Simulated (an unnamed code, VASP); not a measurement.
# ZrSiS in two plane-wave programs, part 2 of 2

One calculation is typed for both programs; each brings its own data sets and cutoff. How far apart do they land?

VASP 6.6.1 and the unnamed code.

So far: The starting structure; VASP: zone-centre phonons, PBEsol.

## (3) the unnamed code: zone-centre phonons, PBEsol

Level of this step: the unnamed code beside VASP: Kohn-Sham DFT, plane waves, PBEsol (unnamed code).

The unnamed code runs on its default PAW (the set named soft_2) files.

The same cell, functional, mesh and smearing now go to the unnamed code, which takes its cutoff from its data sets.

input.yaml reads:

```yaml
crystal:
  lattice:
    - [3.5167581037, 0.0, 0.0]
    - [0.0, 3.5167581037, 0.0]
    - [0.0, 0.0, 8.0508408734]
  atoms:
    - { symbol: Zr, position: [0.5, 0.0, 0.7296549075] }
    - { symbol: Zr, position: [0.0, 0.5, 0.2703450925] }
    - { symbol: S, position: [0.5, 0.0, 0.3794925939] }
    - { symbol: S, position: [0.0, 0.5, 0.6205074061] }
    - { symbol: Si, position: [0.5, 0.5, 0.0] }
    - { symbol: Si, position: [0.0, 0.0, 0.0] }
hamiltonian:
  xc: pbesol
  pseudopotentials: { kind: paw }
kpoints:
  mp_grid: { grid: [8, 8, 4] }
scf:
  occupations: { method: gaussian, width: 0.05 }
phonons:
  method: dfpt
  qpoints: [[0, 0, 0]]
```

Run with:

```sh
$ dft run input.yaml --threads 4 --pin off --max-ram 9216MiB --backend cpu --events-out ev --progress --plain --runs-dir out
```

Numbers of over 12 decimals in the logs are rounded to 6 here.

Output:

```text
zone centre: on kpoints.mp_grid the ground state, and the responses unless they are solved on pairs of k-points, stand on 75 of the mesh's 256 k-points, reduced under 4 symmetry operations, with k and −k counted as one. Each operation leaves every solved displacement unchanged or reverses it
Engine: dft, aarch64-unknown-linux-gnu
Pseudopotentials: kind: paw
Pseudopotential: Zr, paw, valence charge 12, recommended cutoff 420 eV (normal), Zr.paw
Pseudopotential: S, paw, valence charge 6, recommended cutoff 420 eV (normal), S.paw
Pseudopotential: Si, paw, valence charge 4, recommended cutoff 420 eV (normal), Si.paw
Functional definition: PBEsol
  exchange = pbesol_x
  correlation = pbesol_c
Crystal: 6 atoms, lattice volume = 99.569 Å³
Basis set: ecut = 420 eV, 1943 PW (Γ), exchange–correlation on 48×48×108 points (8 copies of the dense FFT grid, shifted against one another)
Bands: 28, of which v1, the nominal top of the filled ones, is band 22 counted from 1 (21 counted from 0)
Symmetry: 16 space group operations
k-points: 75 of 256 (irreducible under 4 space group operations, time reversal used)
Non-local potential: Zr, projectors of the file, l = 0: 3, l = 1: 2, l = 2: 2, l = 3: 2
Non-local potential: S, projectors of the file, l = 0: 2, l = 1: 2, l = 2: 2
Non-local potential: Si, projectors of the file, l = 0: 2, l = 1: 2, l = 2: 2
PAW form: soft (Blöchl's): semilocal exchange-correlation on the pseudo side does not see the compensation charge
PAW frozen core: Zr, regenerated for the run's functional, and the local potential with it (the file was generated under x = pbe(κ = 0.804, μ = 0.219515), c = pbe(β = 0.066725))
PAW frozen core: S, regenerated for the run's functional, and the local potential with it (the file was generated under x = pbe(κ = 0.804, μ = 0.219515), c = pbe(β = 0.066725))
PAW frozen core: Si, regenerated for the run's functional, and the local potential with it (the file was generated under x = pbe(κ = 0.804, μ = 0.219515), c = pbe(β = 0.066725))
PAW one-centre angular grid: Zr, 590 points (default); XC on 64 Gauss nodes
PAW one-centre angular grid: S, 110 points (default); XC on 64 Gauss nodes
PAW one-centre angular grid: Si, 110 points (default); XC on 64 Gauss nodes
Initial density: superposition of atomic densities (neutral atoms: chi_scale 0, normalization atom), corrected by the library's trained network
Initial wavefunctions: pseudopotential atomic-orbital guess
Functional: x = pbesol(κ = 0.804, μ = 0.123457), c = pbesol(β = 0.046)
SCF iter   1: F=—  HF=-11278.105157 eV  |F-HF|=—  |Δ(HF+E_count)|=         —  Δρ=5.80e-3  dr2=5.13e-2  ethr=1.77e-3  ⟨swp⟩=6.1  Hψ=9983  notcnv=0
preconditioner: auto → Resta (q_TF=auto, 2.381 Å⁻¹)  ε∞=7.6  [insulator: Δε(μ)=0.091 eV  Ē_g=7.683 eV  σ=0.050 eV  W_gap=0.77  n_scr=26 (ndim 8)  ℏωp=19.7 eV  f_vac=0.000  D(μ)=0.61/eV (n_scr^D=2)  ε∞_Penn≈7.6]
SCF iter   2: F=—  HF=-11278.097090 eV  |F-HF|=—  |Δ(HF+E_count)|=   8.07e-3  Δρ=2.53e-3  dr2=4.40e-3  ethr=1.17e-4  ⟨swp⟩=2.4  Hψ=3476  notcnv=0  defer=64
SCF iter   3: F=—  HF=-11278.097418 eV  |F-HF|=—  |Δ(HF+E_count)|=   3.28e-4  Δρ=9.38e-4  dr2=5.75e-4  ethr=1.00e-5  ⟨swp⟩=2.5  Hψ=3071  notcnv=0  defer=64
SCF iter   4: F=—  HF=-11278.097513 eV  |F-HF|=—  |Δ(HF+E_count)|=   9.51e-5  Δρ=9.83e-5  dr2=6.64e-6  ethr=1.31e-6  ⟨swp⟩=2.9  Hψ=3576  notcnv=0  defer=64
SCF iter   5: F=—  HF=-11278.097511 eV  |F-HF|=—  |Δ(HF+E_count)|=   1.59e-6  Δρ=2.71e-5  dr2=7.08e-7  ethr=1.51e-8  ⟨swp⟩=2.5  Hψ=3147  notcnv=0  defer=64
SCF iter   6: F=—  HF=-11278.097510 eV  |F-HF|=—  |Δ(HF+E_count)|=   1.29e-6  Δρ=5.18e-6  dr2=2.34e-8  ethr=1.61e-9  ⟨swp⟩=2.2  Hψ=2722  notcnv=0  defer=64
SCF iter   7: F=—  HF=-11278.097510 eV  |F-HF|=—  |Δ(HF+E_count)|=   7.77e-9  Δρ=9.14e-7  dr2=1.04e-9  ethr=5.31e-11  ⟨swp⟩=2.0  Hψ=2966  notcnv=0  defer=64
SCF iter   8: F=—  HF=-11278.097510 eV  |F-HF|=—  |Δ(HF+E_count)|=  8.91e-11  Δρ=1.69e-7  dr2=2.47e-11  ethr=2.36e-12  ⟨swp⟩=2.0  Hψ=2720  notcnv=0  defer=64
SCF iter   9: F=-11278.097510 eV  HF=-11278.097510 eV  |F-HF|=1.82e-12  |Δ(HF+E_count)|=  7.28e-12  Δρ=2.56e-8  dr2=5.20e-13  ethr=1.00e-12  ⟨swp⟩=9.3  Hψ=10036  notcnv=0
SCF 1 converged in 9 iterations: F = -11278.097510 eV  dr2 = 5.20e-13
  greatest PAW one-centre occupation: 0.996 electrons in one spin orbital (limit 2), on the Zr atom at site 1 (counted from 0), in its partial waves of l = 0
DFPT response loops at Γ: preconditioner auto → Kerker (q_TF=auto, 2.381 Å⁻¹) (partly filled bands, converged f_vac=0.000); β = 1.00, the filter's whole step (`scf.mixing.beta` (0.50) is not read by the response loops under this deck's `scf.mixing.preconditioner`; to damp them name `kerker` or `kerker_dos`, under which they read `scf.mixing.beta`, and type it under 1.00, their step now; both keys bind the ground state too); Broyden in place of MSR1
SCF converged after 9 iterations
Free energy (F): -11278.097510 eV
Harris-Foulkes:  -11278.097510 eV  (|F-HF|=1.82e-12)
Internal energy: -11278.096612 eV  (E = F + TS)
E sigma→0 (E₀):  -11278.097061 eV
Entropy (-TS):   -0.000897 eV (-0.150 meV/atom)
Fermi energy:    13.059466 eV
--- Per-component energies (eV) ---
  E_band       = -118.339054
  E_kinetic    = 970.937987
  E_local      = -1587.687876  (includes V_loc(G=0)·N_el)
  E_nonlocal   = 269.494236
  E_hartree    = 532.450741
  E_xc         = -629.800961
  E_vxc        = -658.781999  (∫ρ·V_xc dr)
  E_paw        = -7965.872691  (= ΣΔE_a)
  E_vpaw       = -177.202953  (= ΣTr[D̂ρ^β])
  E_aug_tail   = 0.000062  (compensation charges beyond the density's cutoff)
  E_ewald      = -2868.136570
  E_core_change = 0.518461  (= ΣΔE_core)
  E_smearing   = -0.000897  (= −TS)
  E_closure    = -0.000000  (closes the sum)
  Σ components = -11278.097510   (vs F -11278.097510, Δ=0.00e0)
--- Band table (eV; the first three rows and the last of 75) ---
  k-point 0: bands = [... 18 lower, 10.6412, 10.8448, 10.8448, 11.7197, 13.1227, 13.7991, 14.2653, 14.2653, ... 2 higher]
  k-point 1: bands = [... 18 lower, 10.5119, 10.8909, 10.8909, 11.0793, 13.4067, 14.0165, 14.3012, 14.3700, ... 2 higher]
  k-point 2: bands = [... 18 lower, 10.2641, 10.3584, 10.9254, 10.9254, 14.1372, 14.2622, 14.3429, 14.4414, ... 2 higher]
  k-point 74: bands = [... 18 lower, 9.2137, 9.2137, 10.7610, 10.7610, 14.1190, 14.1190, 16.0165, 16.0165, ... 2 higher]
--- Phonons (Γ-DFPT): 6 representative perturbations + reference, on 75 of 256 k-points (Σ response iterations 18) ---
  k mesh reduced under 4 symmetry operations, with k and −k counted as one. Each operation leaves every solved displacement unchanged or reverses it
  ASR residual: 7.633e-5 → 0.000e0 eV/Å²; symmetrization residual: 3.684e-6 eV/Å²
  ASR residual per site (eV/Å²): 1.53e-5 1.53e-5 7.63e-5 7.63e-5 9.65e-6 9.65e-6
  Γ frequencies (cm⁻¹): 0.00 0.00 0.00 132.39 132.39 195.13 195.13 204.49 272.65 286.70 286.70 291.95 307.33 319.66 319.66 341.20 359.97 359.97
  non-analytic LO–TO correction: not included (Born effective charges unavailable; polar crystals: no LO–TO splitting at Γ)
--- Phonons (arbitrary-q DFPT): 1 explicit q-point ---
  q = [0, 0, 0] (of the zone-centre solve; hermiticity 4.88e-7, symmetrization 1.04e-14): 0.00 0.00 0.00 132.39 132.39 195.13 195.13 204.49 272.65 286.70 286.70 291.95 307.33 319.66 319.66 341.20 359.97 359.97
  sum rule: each row above includes the acoustic sum rule's correction from the zone centre's row sums; it moved no ω² by more than (0.80 cm⁻¹)²
```

The job ended after 58 s (4 threads of Arm Neoverse N1, shared host; peak memory 1.1 GiB).

## (4) Comparison

Known differences besides the PAW data sets themselves: the cutoff is 420 eV in the unnamed code and 450 eV in VASP; the unnamed code makes its cores anew for this functional, VASP keeps those of its PBE data sets; VASP uses finite displacements, the unnamed code perturbation theory. Total energies have different zeros and are not compared.

Both answers:

```csv
quantity,unnamed code,VASP,difference
mode 4 to 5 (cm⁻¹),132.4,132.5,-0.11 %
mode 6 to 7 (cm⁻¹),195.1,195.5,-0.17 %
mode 8 (cm⁻¹),204.5,205.0,-0.26 %
mode 9 (cm⁻¹),272.6,272.7,-0.03 %
mode 10 to 11 (cm⁻¹),286.7,287.7,-0.35 %
mode 12 (cm⁻¹),291.9,291.6,+0.12 %
mode 13 (cm⁻¹),307.3,307.7,-0.12 %
mode 14 to 15 (cm⁻¹),319.7,320.5,-0.26 %
mode 16 (cm⁻¹),341.2,342.1,-0.26 %
mode 17 to 18 (cm⁻¹),360.0,361.0,-0.28 %
```

## (5) the unnamed code: zone-centre phonons, PBEsol with D3(BJ)

Second derivatives magnify differences that forces hide, and they need a tight electronic threshold. The cell compared in this pair holds 96.47 Å³, against 99.57 Å³ for the pair before.

input.yaml, the sections that differ from step 3:

```yaml
crystal:
  lattice:
    - [3.482166957, 0.0, 0.0]
    - [0.0, 3.482166957, 0.0]
    - [0.0, 0.0, 7.9561605536]
  atoms:
    - { symbol: Zr, position: [0.5, 0.0, 0.7287738036] }
    - { symbol: Zr, position: [0.0, 0.5, 0.2712261964] }
    - { symbol: S, position: [0.5, 0.0, 0.3804061848] }
    - { symbol: S, position: [0.0, 0.5, 0.6195938152] }
    - { symbol: Si, position: [0.5, 0.5, 0.0] }
    - { symbol: Si, position: [0.0, 0.0, 0.0] }
hamiltonian:
  xc: pbesol
  pseudopotentials: { kind: paw }
  dispersion: d3bj
# kpoints, scf, phonons: as in step 3
```

Output:

```text
[...]
Crystal: 6 atoms, lattice volume = 96.472 Å³
Basis set: ecut = 420 eV, 1887 PW (Γ), exchange–correlation on 48×48×108 points (8 copies of the dense FFT grid, shifted against one another)
Bands: 28, of which v1, the nominal top of the filled ones, is band 22 counted from 1 (21 counted from 0)
Symmetry: 16 space group operations
k-points: 75 of 256 (irreducible under 4 space group operations, time reversal used)
[...]
pairwise dispersion correction: d3bj (s6 = 1.0, s8 = 2.9491, a1 = 0.4466, a2_bohr = 6.1742), with the weights of each atom's references fixed at the reference crystal's, and the forces and stress that the weights' published response gives there kept as a pressure on the atom's counted neighbours (hamiltonian.dispersion)
  ASR residual per site (eV/Å²): 1.93e-5 1.93e-5 5.34e-5 5.34e-5 6.74e-6 6.74e-6
[...]
--- Phonons (arbitrary-q DFPT): 1 explicit q-point ---
[...]
[key lines of the parts left out:]
SCF converged after 9 iterations
Free energy (F): -11280.846605 eV
Fermi energy:    13.567042 eV
```

The job ended after 59 s (4 threads; peak memory 1.1 GiB).

## (6) VASP: zone-centre phonons, PBEsol with D3(BJ)

The same cell, functional, mesh and smearing now go to VASP, with its own data sets and cutoff.

INCAR reads:

```
SYSTEM = ZrSiS
PREC = Accurate
ENCUT = 450
EDIFF = 1E-08
NELM = 100
ISMEAR = 0
SIGMA = 0.05
LREAL = .FALSE.
ALGO = Normal
GGA = PS
IVDW = 12
NBANDS = 28
LASPH = .TRUE.
LORBIT = 11
LWAVE = .FALSE.
LCHARG = .FALSE.
KPAR = 8
IBRION = 6
NFREE = 2
POTIM = 0.015
NSW = 1
ISIF = 2
```

POSCAR reads:

```
ZrSiS
1.0
    3.4821669570      0.0000000000      0.0000000000
    0.0000000000      3.4821669570      0.0000000000
    0.0000000000      0.0000000000      7.9561605536
Zr S Si
2 2 2
Direct
    0.5000000000      0.0000000000      0.7287738036
    0.0000000000      0.5000000000      0.2712261964
    0.5000000000      0.0000000000      0.3804061848
    0.0000000000      0.5000000000      0.6195938152
    0.5000000000      0.5000000000      0.0000000000
    0.0000000000      0.0000000000      0.0000000000
```

KPOINTS reads:

```
Automatic mesh
0
Gamma
8 8 4
0 0 0
```

The projector-augmented-wave data sets are Zr_sv, S and Si (PBE family, release 64).

Run with:

```sh
$ mpirun -np 8 vasp_std
```

Output:

```text
[banner, memory and clock lines left out]
running    8 mpi-ranks, on    1 nodes
[...]
[... a notice as in an earlier step ...]

 [... a notice as in an earlier step ...]

 LDA part: xc-table for (Slater+PW92), standard interpolation
 POSCAR, INCAR and KPOINTS ok, starting setup
[...]
entering main loop
       N       E                     dE             d eps       ncg     rms          rms(c)
DAV:   1     0.300644874100E+03    0.30064E+03   -0.20482E+04  2520   0.132E+03
DAV:   2    -0.236684041243E+02   -0.32431E+03   -0.31723E+03  3056   0.352E+02
DAV:   3    -0.477379377341E+02   -0.24070E+02   -0.23893E+02  4180   0.778E+01
DAV:   4    -0.490248838793E+02   -0.12869E+01   -0.12848E+01  3532   0.168E+01
[...]
DAV:  13    -0.463953857571E+02    0.11747E-05   -0.20532E-06  3772   0.908E-03    0.105E-03
DAV:  14    -0.463953857617E+02   -0.45684E-08   -0.11506E-07  3492   0.187E-03    0.606E-04
DAV:  15    -0.463953857689E+02   -0.71914E-08   -0.74094E-09  2068   0.544E-04
   1 F= -.49184951E+02 E0= -.49184513E+02  d E =-.874929E-03
[... from here on, the cycles between the ionic steps are left out ...]
   5 F= -.49183084E+02 E0= -.49182581E+02  d E =-.100535E-02
   6 F= -.49183846E+02 E0= -.49183409E+02  d E =-.873973E-03
   7 F= -.49183846E+02 E0= -.49183409E+02  d E =-.873961E-03
   8 F= -.49183992E+02 E0= -.49183574E+02  d E =-.836385E-03
   9 F= -.49183958E+02 E0= -.49183528E+02  d E =-.861193E-03
  10 F= -.49183908E+02 E0= -.49183465E+02  d E =-.886865E-03
  11 F= -.49183908E+02 E0= -.49183465E+02  d E =-.886865E-03
  12 F= -.49183786E+02 E0= -.49183347E+02  d E =-.878707E-03
  13 F= -.49183786E+02 E0= -.49183347E+02  d E =-.878714E-03
 Finite differences progress:
  Degree of freedom:   6/  6
  Displacement:        2/  2
  Total:              12/ 12
```

OUTCAR, selected parts (step 6):

```text
 Edisp (eV)   -2.78957

  FREE ENERGIE OF THE ION-ELECTRON SYSTEM (eV)
  ---------------------------------------------------
  free  energy   TOTEN  =       -49.1837861409 eV

  energy  without entropy=      -49.1829074270  energy(sigma->0) =      -49.18334678

[... 1 part as in an earlier step ...]

[... 1 further part left out ...]
[key lines of the parts left out:]
E-fermi :  10.4957
```

## (7) Comparison

What differs besides the data sets and the points named for the pairs above, as far as they apply: the unnamed code takes the dispersion share of the force constants at frozen C6 weights, VASP differentiates the full forces. Total energies have different zeros and are not compared.

The two programs side by side:

```csv
quantity,unnamed code,VASP,difference
mode 4 to 5 (cm⁻¹),136.1,136.2,-0.13 %
mode 6 to 7 (cm⁻¹),202.6,203.0,-0.20 %
mode 8 (cm⁻¹),220.8,221.4,-0.30 %
mode 9 (cm⁻¹),287.7,287.8,-0.05 %
mode 10 (cm⁻¹),294.7,295.6,-0.31 %
mode 11 to 12 (cm⁻¹),305.2,306.2,-0.34 %
mode 13 (cm⁻¹),316.4,316.8,-0.14 %
mode 14 to 15 (cm⁻¹),338.2,339.1,-0.27 %
mode 16 (cm⁻¹),356.9,357.9,-0.27 %
mode 17 to 18 (cm⁻¹),383.1,384.2,-0.28 %
```

## (8) Outcome

| Property | Result |
| --- | --- |
| difference in mode 10 to 11 (zone-centre phonons, PBEsol) | -0.35 % |
| difference in mode 11 to 12 (zone-centre phonons, PBEsol with D3(BJ)) | -0.34 % |

In words: The difference in mode 10 to 11 is -0.35 % (zone-centre phonons, PBEsol), within the 3 % picked in this series as the mark of a large difference. Differences of this kind measure data sets and numerical settings, not the functional's error against experiment.

[Lines on the potential files, build, host, timing and source positions are cut from VASP's logs without a mark.]

[Logs are printed without paths, hosts, clocks, repeated set-up lines and the standing remarks that a program may print on its own settings, such as how far it seeks lower states.]

[Hosts, paths, dates, database ids (printed as entryN), source tags and the programs' standing remarks are cut or masked in the printed files.]
